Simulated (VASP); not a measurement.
# Band-edge properties of AgI (Fm-3m), part 2 of 3

The runs below take AgI at its given cell and follow the band edges through several levels. The start is a computed cell from the Materials Project.

VASP 6.6.1, plane waves and PAW; the level of theory is named at each step.

So far, least gap on mesh and path (eV): step 3 (bands on a dense mesh, LDA) 0.539; step 5 (bands with spin-orbit coupling, LDA, spin-orbit coupling) 0.288.

## (8) Bands on the mesh of the strain series

The unstrained gap is taken on the mesh of the strained cells, so that mesh errors cancel.

INCAR reads:

```
SYSTEM = AgI
PREC = Accurate
ENCUT = 400
EDIFF = 1E-06
NELM = 100
ISMEAR = 0
SIGMA = 0.02
LREAL = .FALSE.
ALGO = Normal
GGA = CA
NBANDS = 21
LASPH = .TRUE.
LORBIT = 11
LWAVE = .FALSE.
LCHARG = .FALSE.
KPAR = 4
ISIF = 2
```

POSCAR reads:

```
AgI
1.0
    0.0000000000      3.0845000000      3.0845000000
    3.0845000000      0.0000000000      3.0845000000
    3.0845000000      3.0845000000      0.0000000000
Ag I
1 1
Direct
    0.0000000000      0.0000000000      0.0000000000
    0.5000000000      0.5000000000      0.5000000000
```

KPOINTS reads:

```
Automatic mesh
0
Gamma
8 8 8
0 0 0
```

KPOINTS_OPT reads:

```
Line mode
16
Line-mode
Reciprocal
  0.00000000   0.00000000   0.00000000 GAMMA
  0.50000000   0.00000000   0.50000000 X

  0.50000000   0.00000000   0.50000000 X
  0.50000000   0.25000000   0.75000000 W

  0.50000000   0.25000000   0.75000000 W
  0.37500000   0.37500000   0.75000000 K

  0.37500000   0.37500000   0.75000000 K
  0.00000000   0.00000000   0.00000000 GAMMA

  0.00000000   0.00000000   0.00000000 GAMMA
  0.50000000   0.50000000   0.50000000 L

  0.50000000   0.50000000   0.50000000 L
  0.62500000   0.25000000   0.62500000 U

  0.62500000   0.25000000   0.62500000 U
  0.50000000   0.25000000   0.75000000 W

  0.50000000   0.25000000   0.75000000 W
  0.50000000   0.50000000   0.50000000 L

  0.50000000   0.50000000   0.50000000 L
  0.37500000   0.37500000   0.75000000 K

  0.62500000   0.25000000   0.62500000 U
  0.50000000   0.00000000   0.50000000 X
```

PAW data sets: Ag and I (LDA family, release 64).

The run is started by

```sh
$ mpirun -np 4 vasp_std
```

Wall time 10 s (4 MPI ranks of Intel Xeon 6975P-C (Granite Rapids), shared host); peak memory 0.62 GiB.

Numbers from this step:

```
SCF cycles                        : 11
bands                             : 21
irreducible k-points              : 29
free energy (TOTEN)               : -5.913 eV
Fermi energy                      : 4.437 eV
pressure                          : -5.318 GPa
least gap on mesh and path        : 0.5389 eV
least direct gap on mesh and path : 2.024 eV
valence top at k                  : 0.5, 0.5, 0.5
```

The electronic bands at the labelled points (eV, zero at the valence-band top; v1 is the highest filled band, c1 the lowest empty one):

| point | v4 | v3 | v2 | v1 | c1 | c2 | c3 | c4 |
| --- | --- | --- | --- | --- | --- | --- | --- | --- |
| Γ | -3.12 | -1.27 | -1.27 | -1.27 | 0.75 | 8.12 | 8.12 | 8.12 |
| 0.53 of the way | -3.10 | -1.87 | -1.67 | -1.67 | 2.48 | 6.01 | 6.16 | 8.10 |
| X | -2.84 | -2.69 | -2.33 | -2.33 | 0.54 | 5.56 | 9.01 | 9.63 |
| 0.47 of the way | -2.77 | -2.74 | -2.36 | -2.04 | 1.41 | 5.85 | 7.90 | 8.34 |
| W | -2.78 | -2.51 | -2.51 | -1.93 | 2.94 | 5.80 | 6.89 | 6.89 |
| 0.47 of the way | -2.86 | -2.57 | -2.40 | -1.65 | 2.50 | 5.97 | 6.83 | 7.47 |
| K | -2.87 | -2.58 | -2.38 | -1.25 | 1.96 | 5.94 | 7.71 | 7.82 |
| 0.47 of the way | -2.96 | -2.36 | -1.71 | -0.08 | 3.93 | 4.78 | 5.97 | 6.35 |
| Γ | -3.12 | -1.27 | -1.27 | -1.27 | 0.75 | 8.12 | 8.12 | 8.12 |
| 0.53 of the way | -3.01 | -2.57 | -0.52 | -0.52 | 2.96 | 5.84 | 6.37 | 6.37 |
| L | -2.92 | -2.59 | 0.00 | 0.00 | 3.25 | 5.27 | 5.27 | 5.66 |
| 0.53 of the way | -2.91 | -2.61 | -1.27 | -0.51 | 3.17 | 4.88 | 6.24 | 7.27 |
| U | -2.87 | -2.58 | -2.38 | -1.25 | 1.96 | 5.94 | 7.71 | 7.82 |
| 0.47 of the way | -2.86 | -2.57 | -2.39 | -1.58 | 2.40 | 5.98 | 6.93 | 7.55 |
| W | -2.78 | -2.51 | -2.51 | -1.93 | 2.94 | 5.80 | 6.89 | 6.89 |
| 0.47 of the way | -2.91 | -2.61 | -1.46 | -0.82 | 3.36 | 4.67 | 6.67 | 7.21 |
| L | -2.92 | -2.59 | 0.00 | 0.00 | 3.25 | 5.27 | 5.27 | 5.66 |
| 0.53 of the way | -2.91 | -2.61 | -1.27 | -0.51 | 3.17 | 4.88 | 6.24 | 7.27 |
| K | -2.87 | -2.58 | -2.38 | -1.25 | 1.96 | 5.94 | 7.71 | 7.82 |
| jump to U | -2.87 | -2.58 | -2.38 | -1.25 | 1.96 | 5.94 | 7.71 | 7.82 |
| 0.47 of the way | -2.85 | -2.76 | -2.36 | -1.89 | 1.07 | 5.73 | 8.57 | 8.86 |
| X | -2.84 | -2.69 | -2.33 | -2.33 | 0.54 | 5.56 | 9.01 | 9.63 |

Of the projections kept (Ag, I), the largest for each band there; the rest of the weight can lie on other orbitals:

| point | v4 | v3 | v2 | v1 | c1 | c2 | c3 | c4 |
| --- | --- | --- | --- | --- | --- | --- | --- | --- |
| Γ | Ag 1.00 | I 0.96 | I 0.96 | I 0.96 | Ag 0.64 | I 0.63 | I 0.63 | I 0.63 |
| X | Ag 1.00 | Ag 0.97 | I 0.92 | I 0.92 | Ag 0.87 | Ag 0.57 | I 0.78 | Ag 0.59 |
| W | Ag 0.97 | Ag 0.75 | Ag 0.75 | Ag 0.77 | Ag 0.57 | Ag 0.70 | I 0.77 | I 0.77 |
| K | Ag 1.00 | Ag 0.87 | Ag 0.85 | I 0.53 | Ag 0.71 | I 0.64 | Ag 0.56 | I 0.81 |
| Γ | Ag 1.00 | I 0.96 | I 0.96 | I 0.96 | Ag 0.64 | I 0.63 | I 0.63 | I 0.63 |
| L | Ag 1.00 | Ag 0.94 | I 0.57 | I 0.57 | Ag 0.51 | Ag 0.67 | Ag 0.67 | Ag 0.61 |

The value for the least gap on mesh and path stays at 0.539 eV, as in step 3 (changed since: k-mesh 8×8×8 and points per path segment 16).

## (9) Strained cell, atoms relaxed, strain hydrostatic -0.5 %

Strain can move atoms inside the cell where symmetry leaves them free, so a relaxation comes before the gap is read.

Edit INCAR of step 8 so:

```diff
@@ -10,3 +10,3 @@
 GGA = CA
-NBANDS = 21
+NBANDS = 15
 LASPH = .TRUE.
@@ -16,2 +16,5 @@
 KPAR = 4
+IBRION = 2
+NSW = 30
 ISIF = 2
+EDIFFG = -0.003
```

POSCAR reads:

```
AgI
1.0
    0.0000000000      3.0690775000      3.0690775000
    3.0690775000      0.0000000000      3.0690775000
    3.0690775000      3.0690775000      0.0000000000
Ag I
1 1
Direct
    0.0000000000      0.0000000000      0.0000000000
    0.5000000000      0.5000000000      0.5000000000
```

KPOINTS is that of step 8.

The run is started by

```sh
$ mpirun -np 4 vasp_std
```

Run time: 2.8 s. Hardware: 4 MPI ranks; peak memory 0.53 GiB.

The forces vanish from the start, and no atom moves.

Numbers from this step:

```yaml
scf_cycles: 12
bands: 15
free_energy_toten: -5.940 eV
fermi_energy: 4.649 eV
pressure: -4.933 GPa
valence_top_at_k: 0.5, 0, 0
gap_on_the_k_mesh: 0.5011 eV
least_direct_gap_on_the_k_mesh: 2.079 eV
```

## (10) Bands of the strained cell, strain hydrostatic -0.5 %

The gap is read at the strained, relaxed geometry.

Edit INCAR of step 9 so:

```diff
@@ -10,3 +10,3 @@
 GGA = CA
-NBANDS = 15
+NBANDS = 21
 LASPH = .TRUE.
@@ -16,5 +16,2 @@
 KPAR = 4
-IBRION = 2
-NSW = 30
 ISIF = 2
-EDIFFG = -0.003
```

POSCAR is that of step 9.

KPOINTS is that of step 9.

KPOINTS_OPT is that of step 8.

The run is started by

```sh
$ mpirun -np 4 vasp_std
```

Wall time 11 s (4 MPI ranks); peak memory 0.62 GiB; 41 s of CPU time.

Numbers from this step:

```yaml
scf_cycles: 11
bands: 21
fermi_energy: 4.707 eV
pressure: -4.923 GPa
least_gap_on_mesh_and_path: 0.5011 eV
least_direct_gap_on_mesh_and_path: 2.079 eV
valence_top_at_k: 0.5, 0.5, 0.5
```

Electronic bands along the path, in eV, zero at the valence-band top; v1 is the highest filled band, c1 the lowest empty one:

| point | v4 | v3 | v2 | v1 | c1 | c2 | c3 | c4 |
| --- | --- | --- | --- | --- | --- | --- | --- | --- |
| Γ | -3.18 | -1.31 | -1.31 | -1.31 | 0.76 | 8.12 | 8.12 | 8.12 |
| 0.53 of the way | -3.16 | -1.90 | -1.71 | -1.71 | 2.48 | 6.04 | 6.13 | 8.12 |
| X | -2.89 | -2.73 | -2.40 | -2.40 | 0.50 | 5.52 | 9.08 | 9.69 |
| 0.53 of the way | -2.82 | -2.77 | -2.43 | -2.06 | 1.62 | 5.92 | 7.57 | 8.20 |
| W | -2.82 | -2.57 | -2.57 | -1.98 | 2.96 | 5.80 | 6.89 | 6.89 |
| 0.47 of the way | -2.91 | -2.62 | -2.45 | -1.69 | 2.50 | 5.97 | 6.83 | 7.49 |
| K | -2.93 | -2.63 | -2.43 | -1.29 | 1.94 | 5.94 | 7.73 | 7.85 |
| 0.47 of the way | -3.01 | -2.41 | -1.75 | -0.08 | 3.97 | 4.77 | 5.95 | 6.34 |
| Γ | -3.18 | -1.31 | -1.31 | -1.31 | 0.76 | 8.12 | 8.12 | 8.12 |
| 0.53 of the way | -3.07 | -2.62 | -0.54 | -0.54 | 2.98 | 5.85 | 6.36 | 6.36 |
| L | -2.97 | -2.64 | 0.00 | 0.00 | 3.21 | 5.24 | 5.24 | 5.74 |
| 0.53 of the way | -2.96 | -2.66 | -1.31 | -0.53 | 3.15 | 4.89 | 6.23 | 7.30 |
| U | -2.93 | -2.63 | -2.43 | -1.29 | 1.94 | 5.94 | 7.73 | 7.85 |
| 0.53 of the way | -2.91 | -2.62 | -2.45 | -1.69 | 2.50 | 5.97 | 6.83 | 7.49 |
| W | -2.82 | -2.57 | -2.57 | -1.98 | 2.96 | 5.80 | 6.89 | 6.89 |
| 0.47 of the way | -2.96 | -2.66 | -1.49 | -0.85 | 3.37 | 4.65 | 6.67 | 7.24 |
| L | -2.97 | -2.64 | 0.00 | 0.00 | 3.21 | 5.24 | 5.24 | 5.74 |
| 0.47 of the way | -2.97 | -2.66 | -1.08 | -0.42 | 3.36 | 4.63 | 6.02 | 7.24 |
| K | -2.93 | -2.63 | -2.43 | -1.29 | 1.94 | 5.94 | 7.73 | 7.85 |
| jump to U | -2.93 | -2.63 | -2.43 | -1.29 | 1.94 | 5.94 | 7.73 | 7.85 |
| 0.53 of the way | -2.90 | -2.83 | -2.41 | -2.03 | 0.93 | 5.66 | 8.72 | 9.06 |
| X | -2.89 | -2.73 | -2.40 | -2.40 | 0.50 | 5.52 | 9.08 | 9.69 |

Of the projections kept (Ag, I), the largest for each band there; the rest of the weight can lie on other orbitals:

| point | v4 | v3 | v2 | v1 | c1 | c2 | c3 | c4 |
| --- | --- | --- | --- | --- | --- | --- | --- | --- |
| Γ | Ag 1.00 | I 0.96 | I 0.96 | I 0.96 | Ag 0.64 | I 0.62 | I 0.62 | I 0.62 |
| X | Ag 1.00 | Ag 0.97 | I 0.91 | I 0.91 | Ag 0.87 | Ag 0.58 | I 0.78 | Ag 0.59 |
| W | Ag 0.97 | Ag 0.76 | Ag 0.76 | Ag 0.77 | Ag 0.56 | Ag 0.70 | I 0.77 | I 0.77 |
| K | Ag 1.00 | Ag 0.88 | Ag 0.85 | I 0.52 | Ag 0.71 | I 0.64 | Ag 0.56 | I 0.82 |
| Γ | Ag 1.00 | I 0.96 | I 0.96 | I 0.96 | Ag 0.64 | I 0.62 | I 0.62 | I 0.62 |
| L | Ag 1.00 | Ag 0.94 | I 0.57 | I 0.57 | Ag 0.50 | Ag 0.66 | Ag 0.66 | Ag 0.61 |

Between step 8 and this run (strain hydrostatic -0.5 %) the value for the least gap on mesh and path moves from 0.539 eV to 0.501 eV.

## (11) Strained cell, atoms relaxed, strain hydrostatic 0.5 %

Edit INCAR of step 10 so:

```diff
@@ -10,3 +10,3 @@
 GGA = CA
-NBANDS = 21
+NBANDS = 15
 LASPH = .TRUE.
@@ -16,2 +16,5 @@
 KPAR = 4
+IBRION = 2
+NSW = 30
 ISIF = 2
+EDIFFG = -0.003
```

POSCAR reads:

```
AgI
1.0
    0.0000000000      3.0999225000      3.0999225000
    3.0999225000      0.0000000000      3.0999225000
    3.0999225000      3.0999225000      0.0000000000
Ag I
1 1
Direct
    0.0000000000      0.0000000000      0.0000000000
    0.5000000000      0.5000000000      0.5000000000
```

KPOINTS is that of step 10.

The run is started by

```sh
$ mpirun -np 4 vasp_std
```

It took 3.6 s on 4 MPI ranks; peak memory 0.57 GiB; 12 s of CPU time.

The forces vanish from the start, and no atom moves.

## (12) Bands of the strained cell, strain hydrostatic 0.5 %

Edit INCAR of step 11 so:

```diff
@@ -10,3 +10,3 @@
 GGA = CA
-NBANDS = 15
+NBANDS = 21
 LASPH = .TRUE.
@@ -16,5 +16,2 @@
 KPAR = 4
-IBRION = 2
-NSW = 30
 ISIF = 2
-EDIFFG = -0.003
```

POSCAR is that of step 11.

KPOINTS is that of step 11.

KPOINTS_OPT is that of step 10.

The run is started by

```sh
$ mpirun -np 4 vasp_std
```

It took 15 s on 4 MPI ranks; peak memory 0.64 GiB.

The run ends at a pressure of -5.67 GPa.

## (13) Strained cell, atoms relaxed, strain along x -0.5 %

Edit INCAR of step 12 so:

```diff
@@ -10,3 +10,3 @@
 GGA = CA
-NBANDS = 21
+NBANDS = 15
 LASPH = .TRUE.
@@ -16,2 +16,5 @@
 KPAR = 4
+IBRION = 2
+NSW = 30
 ISIF = 2
+EDIFFG = -0.003
```

POSCAR reads:

```
AgI
1.0
    0.0000000000      3.0845000000      3.0845000000
    3.0690775000      0.0000000000      3.0845000000
    3.0690775000      3.0845000000      0.0000000000
Ag I
1 1
Direct
    0.0000000000      0.0000000000      0.0000000000
    0.5000000000      0.5000000000      0.5000000000
```

KPOINTS is that of step 12.

The run is started by

```sh
$ mpirun -np 4 vasp_std
```

Wall time 4 s (4 MPI ranks); peak memory 0.6 GiB.

The run keeps the 16 symmetry operations of its start, so it cannot find a distortion of lower symmetry.

The forces vanish from the start, and no atom moves.

## (14) Bands of the strained cell, strain along x -0.5 %

Edit INCAR of step 13 so:

```diff
@@ -10,3 +10,3 @@
 GGA = CA
-NBANDS = 15
+NBANDS = 21
 LASPH = .TRUE.
@@ -16,5 +16,2 @@
 KPAR = 4
-IBRION = 2
-NSW = 30
 ISIF = 2
-EDIFFG = -0.003
```

POSCAR is that of step 13.

KPOINTS is that of step 13.

KPOINTS_OPT reads:

```
Line mode
16
Line-mode
Reciprocal
  0.00000000   0.00000000   0.00000000 GAMMA
  0.50000000   0.00000000   0.50000000 X

  0.50000000   0.00000000   0.50000000 X
  0.75251888   0.25251888   0.50000000 Y

  0.75251888   0.25251888   0.50000000 Y
  0.75251888   0.37625944   0.37625944 S

  0.75251888   0.37625944   0.37625944 S
  0.00000000   0.00000000   0.00000000 GAMMA

  0.00000000   0.00000000   0.00000000 GAMMA
  0.00000000  -0.50000000  -0.50000000 Z

  0.00000000  -0.50000000  -0.50000000 Z
  0.24748112  -0.37625944  -0.37625944 S1

  0.24748112  -0.37625944  -0.37625944 S1
  0.50000000   0.00000000   0.00000000 N

  0.50000000   0.00000000   0.00000000 N
  0.50000000  -0.25000000   0.25000000 P

  0.50000000  -0.25000000   0.25000000 P
  0.24748112  -0.50000000  -0.25251888 Y1

  0.24748112  -0.50000000  -0.25251888 Y1
  0.00000000  -0.50000000  -0.50000000 Z

  0.50000000   0.00000000   0.50000000 X
  0.50000000  -0.25000000   0.25000000 P
```

The run is started by

```sh
$ mpirun -np 4 vasp_std
```

The job ended after 14 s (4 MPI ranks; peak memory 0.75 GiB).

The electronic bands at the labelled points (eV, zero at the valence-band top; v1 is the highest filled band, c1 the lowest empty one):

| point | v4 | v3 | v2 | v1 | c1 | c2 | c3 | c4 |
| --- | --- | --- | --- | --- | --- | --- | --- | --- |
| Γ | -3.15 | -1.31 | -1.29 | -1.29 | 0.74 | 8.10 | 8.10 | 8.12 |
| 0.53 of the way | -3.14 | -1.90 | -1.71 | -1.69 | 2.45 | 5.99 | 6.14 | 8.07 |
| X | -2.87 | -2.71 | -2.38 | -2.35 | 0.52 | 5.54 | 9.00 | 9.59 |
| 0.47 of the way | -2.80 | -2.78 | -2.40 | -2.06 | 1.41 | 5.85 | 7.83 | 8.31 |
| Y | -2.80 | -2.56 | -2.54 | -1.96 | 2.91 | 5.78 | 6.83 | 6.92 |
| 0.47 of the way | -2.89 | -2.61 | -2.43 | -1.69 | 2.43 | 5.97 | 6.81 | 7.51 |
| S | -2.91 | -2.62 | -2.41 | -1.31 | 1.90 | 5.91 | 7.72 | 7.86 |
| 0.53 of the way | -3.01 | -2.36 | -1.64 | -0.20 | 3.50 | 5.22 | 6.13 | 6.38 |
| Γ | -3.15 | -1.31 | -1.29 | -1.29 | 0.74 | 8.10 | 8.10 | 8.12 |
| 0.53 of the way | -3.13 | -1.90 | -1.69 | -1.69 | 2.50 | 6.02 | 6.13 | 8.06 |
| Z | -2.87 | -2.71 | -2.38 | -2.38 | 0.50 | 5.52 | 9.05 | 9.62 |
| 0.47 of the way | -2.88 | -2.82 | -2.39 | -2.02 | 0.92 | 5.65 | 8.70 | 9.01 |
| S1 | -2.91 | -2.62 | -2.41 | -1.31 | 1.90 | 5.91 | 7.72 | 7.86 |
| 0.47 of the way | -2.94 | -2.64 | -1.30 | -0.56 | 3.12 | 4.88 | 6.22 | 7.29 |
| N | -2.95 | -2.62 | -0.03 | 0.00 | 3.22 | 5.23 | 5.26 | 5.67 |
| 0.47 of the way | -2.94 | -2.64 | -1.26 | -0.66 | 3.53 | 4.45 | 6.37 | 7.20 |
| P | -2.81 | -2.53 | -2.53 | -1.96 | 2.98 | 5.81 | 6.87 | 6.87 |
| 0.47 of the way | -2.91 | -2.61 | -2.41 | -1.27 | 1.97 | 5.94 | 7.67 | 7.79 |
| Y1 | -2.80 | -2.56 | -2.54 | -1.96 | 2.91 | 5.78 | 6.83 | 6.92 |
| 0.53 of the way | -2.80 | -2.78 | -2.40 | -2.08 | 1.36 | 5.81 | 7.91 | 8.37 |
| Z | -2.87 | -2.71 | -2.38 | -2.38 | 0.50 | 5.52 | 9.05 | 9.62 |
| jump to X | -2.87 | -2.71 | -2.38 | -2.35 | 0.52 | 5.54 | 9.00 | 9.59 |
| 0.47 of the way | -2.80 | -2.77 | -2.37 | -2.07 | 1.41 | 5.83 | 7.95 | 8.33 |
| P | -2.81 | -2.53 | -2.53 | -1.96 | 2.98 | 5.81 | 6.87 | 6.87 |

Of the projections kept (Ag, I), the largest for each band there; the rest of the weight can lie on other orbitals:

| point | v4 | v3 | v2 | v1 | c1 | c2 | c3 | c4 |
| --- | --- | --- | --- | --- | --- | --- | --- | --- |
| Γ | Ag 1.00 | I 0.96 | I 0.96 | I 0.96 | Ag 0.64 | I 0.62 | I 0.62 | I 0.63 |
| X | Ag 1.00 | Ag 0.97 | I 0.91 | I 0.92 | Ag 0.87 | Ag 0.57 | I 0.78 | Ag 0.60 |
| Y | Ag 0.97 | Ag 0.76 | Ag 0.75 | Ag 0.77 | Ag 0.57 | Ag 0.70 | I 0.77 | I 0.77 |
| S | Ag 1.00 | Ag 0.88 | Ag 0.85 | I 0.53 | Ag 0.72 | I 0.64 | Ag 0.56 | I 0.82 |
| Γ | Ag 1.00 | I 0.96 | I 0.96 | I 0.96 | Ag 0.64 | I 0.62 | I 0.62 | I 0.63 |
| Z | Ag 1.00 | Ag 0.97 | I 0.91 | I 0.91 | Ag 0.87 | Ag 0.57 | I 0.78 | Ag 0.59 |

Between step 8 and this run (strain along x -0.5 %) the value for the least gap on mesh and path moves from 0.539 eV to 0.503 eV.

## (15) Strained cell, atoms relaxed, strain along x 0.5 %

Edit INCAR of step 14 so:

```diff
@@ -10,3 +10,3 @@
 GGA = CA
-NBANDS = 21
+NBANDS = 15
 LASPH = .TRUE.
@@ -16,2 +16,5 @@
 KPAR = 4
+IBRION = 2
+NSW = 30
 ISIF = 2
+EDIFFG = -0.003
```

POSCAR reads:

```
AgI
1.0
    0.0000000000      3.0845000000      3.0845000000
    3.0999225000      0.0000000000      3.0845000000
    3.0999225000      3.0845000000      0.0000000000
Ag I
1 1
Direct
    0.0000000000      0.0000000000      0.0000000000
    0.5000000000      0.5000000000      0.5000000000
```

KPOINTS is that of step 14.

The run is started by

```sh
$ mpirun -np 4 vasp_std
```

Elapsed: 4.4 s, on 4 MPI ranks; peak memory 0.63 GiB; 15 s of CPU time.

The forces vanish from the start, and no atom moves.

## (16) Bands of the strained cell, strain along x 0.5 %

Edit INCAR of step 15 so:

```diff
@@ -10,3 +10,3 @@
 GGA = CA
-NBANDS = 15
+NBANDS = 21
 LASPH = .TRUE.
@@ -16,5 +16,2 @@
 KPAR = 4
-IBRION = 2
-NSW = 30
 ISIF = 2
-EDIFFG = -0.003
```

POSCAR is that of step 15.

KPOINTS is that of step 15.

KPOINTS_OPT reads:

```
Line mode
16
Line-mode
Reciprocal
  0.00000000   0.00000000   0.00000000 GAMMA
  0.50000000   0.00000000   0.50000000 X

  0.50000000   0.00000000   0.50000000 X
  0.25248137  -0.24751863   0.50000000 Y

  0.25248137  -0.24751863   0.50000000 Y
  0.00000000  -0.37375931   0.37375931 S

  0.00000000  -0.37375931   0.37375931 S
  0.00000000   0.00000000   0.00000000 GAMMA

  0.00000000   0.00000000   0.00000000 GAMMA
  0.00000000   0.50000000   0.50000000 Z

  0.00000000   0.50000000   0.50000000 Z
  0.00000000   0.37375931   0.62624069 S1

  0.00000000   0.37375931   0.62624069 S1
  0.00000000   0.00000000   0.50000000 N

  0.00000000   0.00000000   0.50000000 N
  0.50000000   0.25000000   0.75000000 P

  0.50000000   0.25000000   0.75000000 P
  0.25248137   0.50000000   0.75248137 Y1

  0.25248137   0.50000000   0.75248137 Y1
  0.00000000   0.50000000   0.50000000 Z

  0.50000000   0.00000000   0.50000000 X
  0.50000000   0.25000000   0.75000000 P
```

The run is started by

```sh
$ mpirun -np 4 vasp_std
```

Elapsed: 14 s, on 4 MPI ranks; peak memory 0.77 GiB.

The electronic bands at the labelled points (eV, zero at the valence-band top; v1 is the highest filled band, c1 the lowest empty one):

| point | v4 | v3 | v2 | v1 | c1 | c2 | c3 | c4 |
| --- | --- | --- | --- | --- | --- | --- | --- | --- |
| Γ | -3.11 | -1.28 | -1.28 | -1.26 | 0.73 | 8.10 | 8.12 | 8.12 |
| 0.53 of the way | -3.10 | -1.87 | -1.68 | -1.65 | 2.48 | 5.99 | 6.15 | 8.04 |
| X | -2.84 | -2.69 | -2.35 | -2.31 | 0.53 | 5.55 | 8.98 | 9.53 |
| 0.47 of the way | -2.77 | -2.74 | -2.33 | -2.04 | 1.39 | 5.83 | 7.94 | 8.33 |
| Y | -2.78 | -2.51 | -2.49 | -1.93 | 2.94 | 5.80 | 6.83 | 6.92 |
| 0.47 of the way | -2.85 | -2.55 | -2.40 | -1.63 | 2.53 | 5.95 | 6.83 | 7.41 |
| S | -2.87 | -2.57 | -2.37 | -1.23 | 1.99 | 5.94 | 7.67 | 7.75 |
| 0.47 of the way | -2.95 | -2.36 | -1.69 | -0.08 | 3.90 | 4.81 | 5.97 | 6.32 |
| Γ | -3.11 | -1.28 | -1.28 | -1.26 | 0.73 | 8.10 | 8.12 | 8.12 |
| 0.47 of the way | -3.11 | -1.82 | -1.57 | -1.57 | 2.74 | 5.61 | 6.36 | 7.95 |
| Z | -2.84 | -2.69 | -2.32 | -2.32 | 0.55 | 5.57 | 8.94 | 9.61 |
| 0.47 of the way | -2.84 | -2.77 | -2.35 | -1.96 | 0.98 | 5.71 | 8.60 | 8.99 |
| S1 | -2.87 | -2.57 | -2.37 | -1.23 | 1.99 | 5.94 | 7.67 | 7.75 |
| 0.53 of the way | -2.91 | -2.60 | -1.07 | -0.40 | 3.39 | 4.61 | 6.03 | 7.14 |
| N | -2.91 | -2.59 | -0.03 | 0.00 | 3.25 | 5.25 | 5.29 | 5.62 |
| 0.53 of the way | -2.90 | -2.61 | -1.46 | -0.83 | 3.31 | 4.65 | 6.67 | 7.21 |
| P | -2.77 | -2.52 | -2.52 | -1.93 | 2.88 | 5.77 | 6.88 | 6.88 |
| 0.53 of the way | -2.87 | -2.58 | -2.37 | -1.28 | 1.94 | 5.93 | 7.67 | 7.81 |
| Y1 | -2.78 | -2.51 | -2.49 | -1.93 | 2.94 | 5.80 | 6.83 | 6.92 |
| 0.47 of the way | -2.77 | -2.71 | -2.35 | -2.00 | 1.67 | 5.96 | 7.50 | 8.10 |
| Z | -2.84 | -2.69 | -2.32 | -2.32 | 0.55 | 5.57 | 8.94 | 9.61 |
| jump to X | -2.84 | -2.69 | -2.35 | -2.31 | 0.53 | 5.55 | 8.98 | 9.53 |
| 0.47 of the way | -2.77 | -2.75 | -2.37 | -2.03 | 1.39 | 5.84 | 7.82 | 8.31 |
| P | -2.77 | -2.52 | -2.52 | -1.93 | 2.88 | 5.77 | 6.88 | 6.88 |

Of the projections kept (Ag, I), the largest for each band there; the rest of the weight can lie on other orbitals:

| point | v4 | v3 | v2 | v1 | c1 | c2 | c3 | c4 |
| --- | --- | --- | --- | --- | --- | --- | --- | --- |
| Γ | Ag 1.00 | I 0.96 | I 0.96 | I 0.96 | Ag 0.65 | I 0.62 | I 0.63 | I 0.63 |
| X | Ag 1.00 | Ag 0.97 | I 0.91 | I 0.92 | Ag 0.87 | Ag 0.57 | I 0.78 | Ag 0.60 |
| Y | Ag 0.98 | Ag 0.75 | Ag 0.74 | Ag 0.77 | Ag 0.57 | Ag 0.70 | I 0.77 | I 0.77 |
| S | Ag 1.00 | Ag 0.87 | Ag 0.85 | I 0.53 | Ag 0.71 | I 0.64 | Ag 0.56 | I 0.81 |
| Γ | Ag 1.00 | I 0.96 | I 0.96 | I 0.96 | Ag 0.65 | I 0.62 | I 0.63 | I 0.63 |
| Z | Ag 1.00 | Ag 0.97 | I 0.92 | I 0.92 | Ag 0.87 | Ag 0.57 | I 0.77 | Ag 0.60 |

Between step 8 and this run (strain along x 0.5 %) the value for the least gap on mesh and path moves from 0.539 eV to 0.533 eV.

[end of part 2 of 3]

[Lines on the potential files, build, host, timing and source positions are cut from VASP's logs without a mark.]

[Logs are printed without paths, hosts, clocks, repeated set-up lines and the standing remarks that a program may print on its own settings, such as how far it seeks lower states.]

[Hosts, paths, dates, database ids (printed as entryN), source tags and the programs' standing remarks are cut or masked in the printed files.]

[In band tables of VASP the shares of atoms and orbitals are scaled to a sum of 1 inside the atoms' spheres.]

[Gaps and slopes under strain along one axis are those of the sampled path and mesh points; where strain splits equal valleys, another of them can be the edge.]
